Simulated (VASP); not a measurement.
# A VASP study of MoP (PBEsol): structure first, properties next, part 3 of 4

What structure and properties does PBEsol give MoP, and how near are they to the measured ones? The start is a cell from a database of measured crystal structures.

VASP 6.6.1, plane waves and PAW; the level of theory is named at each step.

Still holding for the runs below: This run has no spin polarisation. Its electron count is odd, so without a moment it is a metal by construction.

So far. Step 4 (Density, ELF and potential (PBEsol)): In this run the pressure is 0.05 GPa, small enough to go on. Step 5 (Band structure (PBEsol)): There is no gap at this level. The relaxed cell has a = 3.199, c = 3.182 Å (conventional setting).

## (6) Total and projected DOS (PBEsol)

Level of this step: PBEsol; plane waves and PAW (Mo_sv, P) (VASP).

A density of states needs more k-points than a total energy; ISMEAR = -5 takes tetrahedra, and LORBIT projects the states on the PAW spheres. The mesh is finer than in the run before.

Contents of INCAR:

```
SYSTEM = MoP
PREC = Accurate
ENCUT = 400
EDIFF = 1E-06
NELM = 100
ISMEAR = -5
SIGMA = 0.05
LREAL = .FALSE.
ALGO = Normal
GGA = PS
NBANDS = 21
LASPH = .TRUE.
LORBIT = 11
LWAVE = .FALSE.
LCHARG = .FALSE.
KPAR = 2
NEDOS = 2001
```

Contents of POSCAR:

```
MoP
1.0
    3.1992169791      0.0000000000      0.0000000000
   -1.5996084895      2.7706031761      0.0000000000
    0.0000000000      0.0000000000      3.1824199546
Mo P
1 1
Direct
    0.0000000000      0.0000000000      0.0000000000
    0.3333333333      0.6666666667      0.5000000000
```

Contents of KPOINTS:

```
Automatic mesh
0
Gamma
12 12 10
0 0 0
```

PAW data sets: Mo_sv and P (PBE family, release 64).

Launch:

```console
$ mpirun -np 2 vasp_std
```

The log of the run:

```text
[... set-up lines as in an earlier step ...]
 entering main loop
       N       E                     dE             d eps       ncg     rms          rms(c)
DAV:   1     0.102812901108E+03    0.10281E+03   -0.81060E+03  4841   0.712E+02
DAV:   2    -0.178132287053E+02   -0.12063E+03   -0.11698E+03  5566   0.237E+02
DAV:   3    -0.200896275793E+02   -0.22764E+01   -0.22623E+01  5718   0.305E+01
DAV:   4    -0.200969703516E+02   -0.73428E-02   -0.73437E-02  5198   0.210E+00
DAV:   5    -0.200970085315E+02   -0.38180E-04   -0.38187E-04  5708   0.143E-01    0.235E+01
DAV:   6    -0.191091761738E+02    0.98783E+00   -0.22824E+00  5218   0.123E+01    0.579E+00
DAV:   7    -0.190646530716E+02    0.44523E-01   -0.12635E-01  5123   0.253E+00    0.406E+00
DAV:   8    -0.190493881897E+02    0.15265E-01   -0.23099E-02  5413   0.957E-01    0.305E-01
DAV:   9    -0.190493032795E+02    0.84910E-04   -0.65268E-04  5378   0.189E-01    0.196E-01
DAV:  10    -0.190492984683E+02    0.48112E-05   -0.13345E-04  5550   0.919E-02    0.260E-02
DAV:  11    -0.190492938417E+02    0.46266E-05   -0.99570E-06  5348   0.206E-02    0.153E-02
DAV:  12    -0.190492932184E+02    0.62329E-06   -0.28463E-07  3149   0.360E-03
   1 F= -.19049293E+02 E0= -.19049293E+02  d E =0.000000E+00
 -----------------------------------------------------------------------------
|                                                                             |
|           W    W    AA    RRRRR   N    N  II  N    N   GGGG   !!!           |
|           W    W   A  A   R    R  NN   N  II  NN   N  G    G  !!!           |
|           W    W  A    A  R    R  N N  N  II  N N  N  G       !!!           |
|           W WW W  AAAAAA  RRRRR   N  N N  II  N  N N  G  GGG   !            |
|           WW  WW  A    A  R   R   N   NN  II  N   NN  G    G                |
|           W    W  A    A  R    R  N    N  II  N    N   GGGG   !!!           |
|                                                                             |
|     Tetrahedron method does not include variations of the Fermi             |
|     occupations, so forces and stress will be inaccurate. We suggest        |
|     using a different smearing scheme ISMEAR = 1 or 2 for metals in         |
|     relaxations.                                                            |
|                                                                             |
 -----------------------------------------------------------------------------
```

Run time: 8.2 s. Hardware: 2 MPI ranks of Intel Xeon 6975P-C (Granite Rapids), shared host; peak memory 0.31 GiB.

From OUTCAR (step 6):

```text
   k-points           NKPTS =    114   k-points in BZ     NKDIM =    114   number of bands    NBANDS=     21

   NELECT =      19.0000    total number of electrons

 E-fermi :  12.0883

 k-point     1 :       0.0000    0.0000    0.0000
  band No.  band energies     occupation
    ...
      5      -1.9525      2.00000
      6       7.7644      2.00000
      7       8.7561      2.00000
      8       8.7561      2.00000
      9      11.3607      2.00000
     10      12.3861     -0.16447
     11      12.3861      0.00725
     12      16.3267      0.00000
     13      16.3267      0.00000
     14      17.7003      0.00000
    ...

  Total        0.0796441      0.0796441     -0.1313356      0.0000000      0.0000000      0.0000000
  in kB        4.5236492      4.5236492     -7.4596324      0.0000000      0.0000000      0.0000000
  external PRESSURE =       0.5292220 kB  Pullay stress =       0.0000000 kB

 POSITION                                       TOTAL-FORCE (eV/Angst)
 -----------------------------------------------------------------------------------
      0.00000      0.00000      0.00000         0.000000     -0.000000      0.000000
     -0.00000      1.84707      1.59121         0.000000      0.000000      0.000000
 -----------------------------------------------------------------------------------
    total drift:                                0.000000     -0.000000      0.000000

  FREE ENERGIE OF THE ION-ELECTRON SYSTEM (eV)
  ---------------------------------------------------
  free  energy   TOTEN  =       -19.0492932184 eV

  energy  without entropy=      -19.0492932184  energy(sigma->0) =      -19.04929322

[... 6 parts as in an earlier step ...]

[... 10 further parts left out ...]
```

With tetrahedra the forces and stress of a metal are not exact derivatives of the energy.

Numbers from this step:

| Property | Result |
| --- | --- |
| SCF cycles | 12 |
| irreducible k-points | 114 |
| free energy (TOTEN) | -19.05 eV |
| Fermi energy | 12.09 eV |
| pressure | 0.05292 GPa |
| DOS at the Fermi level | 0.7614 states/eV/cell |

The density of states has structure finer than the step of the table below, so its rows give means over 1 eV, whole bins alone (the curve runs from -12.0 to 7.88 eV). Peaks (eV: height): total -11.2: 2.54, -3.8: 2.34, -2.2: 3.05, 1.7: 3.27; Mo d -3.6: 0.947, -2.2: 1.81, 1.7: 2.30, 3.4: 0.966; P p -6.4: 0.502, -3.8: 0.524, 1.8: 0.270, 4.5: 0.291; Mo p -11.3: 0.0625, -3.7: 0.0818, -1.7: 0.0655, 7.3: 0.0878; Mo s -6.4: 0.128, 4.8: 0.113, 5.2: 0.103, 7.4: 0.105.

States under -12.0 eV and over 7.9 eV are left out. The density of states by energy, zero at the Fermi level; means over each step; values in states/eV/cell:

```tsv
energy (eV)	total	Mo d	P p	Mo p	Mo s	P s
-11	1.07	0.133	0.00474	0.0305	0.0138	0.530
-10	0	0	0	0	0	0
-9	0	0	0	0	0	0
-8	0.0134	0.00133	0.00290	1.5e-4	0.00270	1.3e-4
-7	0.798	0.170	0.180	0.0184	0.0669	0.00983
-6	1.15	0.319	0.259	0.0345	0.0555	0.0160
-5	1.23	0.403	0.274	0.0449	0.0275	0.0154
-4	1.84	0.731	0.405	0.0577	0.0227	0.0105
-3	0.987	0.492	0.191	0.0180	0.00230	0.00154
-2	1.83	1.06	0.135	0.0513	0.0238	0.00310
-1	0.622	0.435	0.0255	0.0110	0.00316	9.0e-4
0	0.832	0.625	0.0366	0.00990	0.00333	0.00208
1	1.13	0.790	0.0792	0.0155	0.0196	0.0196
2	1.86	1.29	0.146	0.0281	0.0365	0.0412
3	1.41	0.740	0.162	0.0284	0.0313	0.0982
4	1.08	0.445	0.218	0.0297	0.0443	0.0314
5	0.974	0.391	0.174	0.0258	0.0931	0.0107
6	0.629	0.226	0.0867	0.0239	0.0555	0.0114
7	0.969	0.160	0.0655	0.0627	0.0805	0.0315
```

The finer mesh and the other smearing move the Fermi level by -0.10 eV from the 8×8×7 run, one measure of the sampling error in the zero of the bands above. Of the states within 0.3 eV of the Fermi level, the largest shares in the PAW spheres are Mo d 75 %. The rest lies in smaller channels or between the spheres.

## (7) Zone-centre phonons (PBEsol)

Zone-centre modes test whether the atoms sit at a minimum within this cell. IBRION = 8 takes the force constants from linear response, which needs tightly converged orbitals.

Contents of INCAR:

```
SYSTEM = MoP
PREC = Accurate
ENCUT = 400
EDIFF = 1E-08
NELM = 100
ISMEAR = 1
SIGMA = 0.2
LREAL = .FALSE.
ALGO = Normal
GGA = PS
NBANDS = 15
LASPH = .TRUE.
LORBIT = 11
LWAVE = .FALSE.
LCHARG = .FALSE.
KPAR = 2
IBRION = 8
ISIF = 2
```

POSCAR is that of step 6.

Contents of KPOINTS:

```
Automatic mesh
0
Gamma
14 14 12
0 0 0
```

Launch:

```console
$ mpirun -np 2 vasp_std
```

The log of the run:

```text
[... set-up lines as in an earlier step ...]
 entering main loop
       N       E                     dE             d eps       ncg     rms          rms(c)
DAV:   1     0.931544997963E+02    0.93154E+02   -0.86570E+03  5064   0.991E+02
DAV:   2    -0.183031991261E+02   -0.11146E+03   -0.10905E+03  6363   0.289E+02
DAV:   3    -0.200917494343E+02   -0.17886E+01   -0.17834E+01  5901   0.356E+01
DAV:   4    -0.200994332212E+02   -0.76838E-02   -0.76829E-02  6398   0.270E+00
DAV:   5    -0.200994957443E+02   -0.62523E-04   -0.62522E-04  5936   0.221E-01    0.235E+01
DAV:   6    -0.191101643626E+02    0.98933E+00   -0.41079E+00  5467   0.172E+01    0.556E+00
DAV:   7    -0.190643989383E+02    0.45765E-01   -0.19111E-01  5215   0.375E+00    0.414E+00
DAV:   8    -0.190492293723E+02    0.15170E-01   -0.32942E-02  6370   0.137E+00    0.302E-01
DAV:   9    -0.190491074502E+02    0.12192E-03   -0.62689E-04  5558   0.235E-01    0.191E-01
DAV:  10    -0.190490778433E+02    0.29607E-04   -0.21630E-04  6188   0.144E-01    0.299E-02
DAV:  11    -0.190490767085E+02    0.11348E-05   -0.14149E-05  5537   0.355E-02    0.175E-02
DAV:  12    -0.190490765830E+02    0.12551E-06   -0.54478E-07  6174   0.583E-03    0.216E-03
DAV:  13    -0.190490764841E+02    0.98848E-07   -0.19866E-08  5297   0.123E-03    0.562E-04
DAV:  14    -0.190490764767E+02    0.74142E-08   -0.16280E-09  2940   0.322E-04
   1 F= -.19049076E+02 E0= -.19049430E+02  d E =0.106148E-02
 Linear response reoptimize wavefunctions to high precision
DAV:   1    -0.190490764795E+02   -0.28131E-08   -0.46366E-10  3577   0.214E-04
DAV:   2    -0.190490764795E+02   -0.45475E-11   -0.24013E-11  2688   0.442E-05
 Linear response DOF=           4
 Linear response progress:
  Degree of freedom:   1/  4
       N       E                     dE             d eps       ncg     rms          rms(c)
RMM:   1    -0.773773260725E+00   -0.77377E+00    0.40515E+00 22086   0.232E+01
RMM:   2    -0.571063643166E+00    0.20271E+00   -0.28105E-01 31563   0.407E+00    0.179E-01
RMM:   3    -0.569916424116E+00    0.11472E-02   -0.57750E-03 42049   0.568E-01    0.967E-02
RMM:   4    -0.568877436078E+00    0.10390E-02   -0.46270E-04 46874   0.169E-01    0.364E-02
RMM:   5    -0.568645906191E+00    0.23153E-03   -0.58489E-05 48801   0.492E-02    0.798E-03
RMM:   6    -0.568697106013E+00   -0.51200E-04   -0.96375E-06 43321   0.158E-02    0.167E-03
RMM:   7    -0.568715386659E+00   -0.18281E-04   -0.28287E-06 46847   0.579E-03    0.699E-04
RMM:   8    -0.568713272066E+00    0.21146E-05   -0.53497E-07 46455   0.249E-03    0.107E-04
RMM:   9    -0.568715465232E+00   -0.21932E-05   -0.56464E-07 46219   0.105E-03    0.560E-05
RMM:  10    -0.568717322631E+00   -0.18574E-05   -0.14568E-07 45030   0.516E-04    0.155E-05
RMM:  11    -0.568717236000E+00    0.86632E-07   -0.87759E-08 49857   0.229E-04    0.924E-06
RMM:  12    -0.568717408953E+00   -0.17295E-06   -0.32726E-08 47092   0.118E-04    0.429E-06
RMM:  13    -0.568717511581E+00   -0.10263E-06   -0.22613E-08 48391   0.646E-05    0.248E-06
RMM:  14    -0.568717641418E+00   -0.12984E-06   -0.98071E-09 44719   0.405E-05    0.132E-06
RMM:  15    -0.568717589874E+00    0.51544E-07   -0.55781E-09 40850   0.217E-05    0.105E-06
RMM:  16    -0.568717616245E+00   -0.26371E-07   -0.26832E-09 42118   0.124E-05    0.449E-07
RMM:  17    -0.568717621260E+00   -0.50148E-08   -0.20187E-09 32330   0.725E-06    0.450E-07
 first order change of Fermi-energy  -0.15658E-03
 force on displaced ion       1 direction 1 : -14.533  -0.001   0.000
 Linear response progress:
  Degree of freedom:   2/  4
       N       E                     dE             d eps       ncg     rms          rms(c)
RMM:   1    -0.794075730255E+00   -0.79408E+00    0.40416E+00  8010   0.230E+01
RMM:   2    -0.593964977358E+00    0.20011E+00   -0.27156E-01 11335   0.377E+00    0.159E-01
RMM:   3    -0.593072775429E+00    0.89220E-03   -0.42130E-03 14135   0.496E-01    0.856E-02
RMM:   4    -0.592046498343E+00    0.10263E-02   -0.44119E-04 14827   0.156E-01    0.241E-02
RMM:   5    -0.591919209406E+00    0.12729E-03   -0.51322E-05 16659   0.407E-02    0.138E-02
RMM:   6    -0.591855968579E+00    0.63241E-04   -0.86204E-06 15040   0.148E-02    0.964E-04
RMM:   7    -0.591864008033E+00   -0.80395E-05   -0.14926E-06 15734   0.480E-03    0.547E-04
RMM:   8    -0.591876985587E+00   -0.12978E-04    0.10690E-07 14819   0.217E-03    0.165E-04
RMM:   9    -0.591878916373E+00   -0.19308E-05   -0.93790E-08 16844   0.827E-04    0.750E-05
RMM:  10    -0.591877269364E+00    0.16470E-05   -0.96644E-09 15466   0.452E-04    0.255E-05
RMM:  11    -0.591877669270E+00   -0.39991E-06   -0.73142E-08 15081   0.201E-04    0.158E-05
RMM:  12    -0.591878266704E+00   -0.59743E-06   -0.36145E-08 15027   0.135E-04    0.628E-06
RMM:  13    -0.591878104253E+00    0.16245E-06   -0.30173E-08 14571   0.608E-05    0.308E-06
RMM:  14    -0.591878168547E+00   -0.64294E-07   -0.30253E-08 15735   0.308E-05    0.165E-06
RMM:  15    -0.591878229534E+00   -0.60987E-07   -0.47753E-08 15579   0.197E-05    0.362E-07
RMM:  16    -0.591878218307E+00    0.11228E-07   -0.46076E-08 12715   0.976E-06    0.386E-07
RMM:  17    -0.591878227585E+00   -0.92778E-08   -0.53200E-08 11041   0.600E-06    0.210E-07
 first order change of Fermi-energy   0.17307E-02
 force on displaced ion       1 direction 3 :  -0.000   0.000 -14.495
 Linear response progress:
  Degree of freedom:   3/  4
       N       E                     dE             d eps       ncg     rms          rms(c)
RMM:   1    -0.503581265457E-01   -0.50358E-01   -0.42816E-02 51110   0.141E+00
RMM:   2    -0.418515576792E-01    0.85066E-02   -0.31918E-03 33499   0.347E-01    0.134E-01
RMM:   3    -0.420750187744E-01   -0.22346E-03   -0.17385E-04 33608   0.747E-02    0.748E-02
RMM:   4    -0.423377736184E-01   -0.26275E-03   -0.10146E-04 34439   0.513E-02    0.146E-02
RMM:   5    -0.423158793400E-01    0.21894E-04   -0.45240E-06 35008   0.128E-02    0.349E-03
RMM:   6    -0.423152598320E-01    0.61951E-06   -0.39085E-08 35674   0.212E-03    0.221E-03
RMM:   7    -0.423168716087E-01   -0.16118E-05    0.42259E-07 34439   0.891E-04    0.354E-04
RMM:   8    -0.423168891733E-01   -0.17565E-07    0.38317E-08 38177   0.204E-04    0.144E-04
RMM:   9    -0.423169090409E-01   -0.19868E-07   -0.32370E-08 35537   0.557E-05    0.476E-06
RMM:  10    -0.423169125622E-01   -0.35214E-08    0.71454E-09 35355   0.154E-05    0.234E-06
 first order change of Fermi-energy   0.40418E-04
 force on displaced ion       2 direction 1 : -14.541  -0.000   0.000
 Linear response progress:
  Degree of freedom:   4/  4
       N       E                     dE             d eps       ncg     rms          rms(c)
RMM:   1    -0.574947520552E-01   -0.57495E-01   -0.33241E-02 17513   0.162E+00
RMM:   2    -0.483070267860E-01    0.91877E-02   -0.37140E-03 11934   0.369E-01    0.123E-01
RMM:   3    -0.485065708850E-01   -0.19954E-03   -0.52625E-04 11435   0.123E-01    0.551E-02
RMM:   4    -0.488260892040E-01   -0.31952E-03   -0.18905E-04 12323   0.756E-02    0.156E-02
RMM:   5    -0.488336158831E-01   -0.75267E-05   -0.10017E-05 12128   0.239E-02    0.502E-03
RMM:   6    -0.488450017668E-01   -0.11386E-04   -0.89196E-07 11834   0.489E-03    0.339E-03
RMM:   7    -0.488456115904E-01   -0.60982E-06   -0.22923E-07 12752   0.153E-03    0.756E-04
RMM:   8    -0.488476996991E-01   -0.20881E-05   -0.42160E-09 11882   0.548E-04    0.139E-04
RMM:   9    -0.488479419099E-01   -0.24221E-06    0.18818E-09 12595   0.140E-04    0.460E-05
RMM:  10    -0.488478720869E-01    0.69823E-07    0.25991E-08 12285   0.515E-05    0.141E-05
RMM:  11    -0.488479159025E-01   -0.43816E-07    0.32577E-08 12001   0.223E-05    0.148E-06
RMM:  12    -0.488479120590E-01    0.38435E-08    0.88446E-09 12708   0.580E-06    0.433E-07
 first order change of Fermi-energy  -0.75657E-03
 force on displaced ion       2 direction 3 :  -0.000  -0.000 -14.499
 Linear response finished
```

It took 2.5 min on 2 MPI ranks; peak memory 0.98 GiB; 5 min of CPU time.

OUTCAR, selected parts (step 7):

```text
   k-points           NKPTS =    168   k-points in BZ     NKDIM =    168   number of bands    NBANDS=     15

   NELECT =      19.0000    total number of electrons

  Total        0.0864876      0.0864876     -0.1507505      0.0000000      0.0000000      0.0000000
  in kB        4.9123476      4.9123476     -8.5623688      0.0000000      0.0000000      0.0000000
  external PRESSURE =       0.4207754 kB  Pullay stress =       0.0000000 kB

 POSITION                                       TOTAL-FORCE (eV/Angst)
 -----------------------------------------------------------------------------------
      0.00000      0.00000      0.00000         0.000000     -0.000000      0.000000
     -0.00000      1.84707      1.59121        -0.000000      0.000000      0.000000
 -----------------------------------------------------------------------------------
    total drift:                               -0.000000     -0.000000      0.000000

 Eigenvectors and eigenvalues of the dynamical matrix
 ----------------------------------------------------

   1 f  =   12.319095 THz    77.403156 2PiTHz  410.920775 cm-1    50.947660 meV
             X         Y         Z           dx          dy          dz
      0.000000  0.000000  0.000000    -0.406843   -0.280051    0.000000
     -0.000000  1.847069  1.591210     0.716229    0.493018   -0.000000

   2 f  =   12.319095 THz    77.403156 2PiTHz  410.920775 cm-1    50.947660 meV
             X         Y         Z           dx          dy          dz
      0.000000  0.000000  0.000000    -0.280051    0.406843   -0.000000
     -0.000000  1.847069  1.591210     0.493018   -0.716229    0.000000

   3 f  =   12.301581 THz    77.293111 2PiTHz  410.336563 cm-1    50.875227 meV
             X         Y         Z           dx          dy          dz
      0.000000  0.000000  0.000000     0.000000   -0.000000   -0.493963
     -0.000000  1.847069  1.591210    -0.000000    0.000000    0.869483

   4 f/i=    0.000790 THz     0.004962 2PiTHz    0.026341 cm-1     0.003266 meV
             X         Y         Z           dx          dy          dz
      0.000000  0.000000  0.000000     0.000000   -0.000000   -0.869483
     -0.000000  1.847069  1.591210     0.000000   -0.000000   -0.493963

   5 f/i=    0.001508 THz     0.009477 2PiTHz    0.050314 cm-1     0.006238 meV
             X         Y         Z           dx          dy          dz
      0.000000  0.000000  0.000000    -0.592799    0.636113   -0.000000
     -0.000000  1.847069  1.591210    -0.336731    0.361334   -0.000000

   6 f/i=    0.001508 THz     0.009477 2PiTHz    0.050314 cm-1     0.006238 meV
             X         Y         Z           dx          dy          dz
      0.000000  0.000000  0.000000    -0.636113   -0.592799    0.000000
     -0.000000  1.847069  1.591210    -0.361334   -0.336731    0.000000

 ELASTIC MODULI CONTR FROM IONIC RELAXATION (kBar)
 Direction    XX          YY          ZZ          XY          YZ          ZX
 --------------------------------------------------------------------------------
 XX        -222.9597    222.9597      0.0000     -0.0000      0.0000      0.0000
 YY         222.9597   -222.9597     -0.0000     -0.0000      0.0000     -0.0000
 ZZ           0.0000     -0.0000     -0.0000      0.0000      0.0000      0.0000
 XY          -0.0000     -0.0000      0.0000   -222.9597      0.0000     -0.0000
 YZ           0.0000      0.0000      0.0000      0.0000      0.0000      0.0000
 ZX           0.0000     -0.0000      0.0000     -0.0000      0.0000     -0.0000
 --------------------------------------------------------------------------------

[... 6 parts as in an earlier step ...]

[... 4 further parts left out ...]
```

Energies printed during the response cycles are not total energies of the cell.

This step gave:

* bands: 15
* irreducible k-points: 168
* pressure of the cell: 0.04208 GPa
* largest force of the cell: 0 eV/Å

The modes at Γ (shares of kinetic energy by element, %):

```tsv
mode	frequency (cm⁻¹)	symmetry	Mo %	P %
1	-0.1	acoustic	76	24
2	-0.1	acoustic	76	24
3	0.0	acoustic	76	24
4	410.3	A2''	24	76
5	410.9	E'	24	76
6	410.9	E'	24	76
```

Displacements in mode 4 (410.3 cm⁻¹), the largest set to 1:
```
Mo1  0.00  0.00 -0.32
P2   0.00  0.00  1.00
```

Displacements in mode 6 (410.9 cm⁻¹), the largest set to 1:
```
Mo1 -0.32 -0.22  0.00
P2   1.00  0.69  0.00
```

The three acoustic modes lie within 0.1 cm⁻¹ of zero, and all others are real. By the characters of their eigenvectors the optical modes sort into (cm⁻¹) Raman active: E' 411; infrared active: A2'' 410, E' 411.

[end of part 3 of 4]

[Lines on the potential files, build, host, timing and source positions are cut from VASP's logs without a mark.]

[Logs are printed without paths, hosts, clocks, repeated set-up lines and the standing remarks that a program may print on its own settings, such as how far it seeks lower states.]

[Hosts, paths, dates, database ids (printed as entryN), source tags and the programs' standing remarks are cut or masked in the printed files.]

[A measured line is paired with the nearest computed mode of its activity, which favours agreement.]

[In band tables of VASP the shares of atoms and orbitals are scaled to a sum of 1 inside the atoms' spheres.]
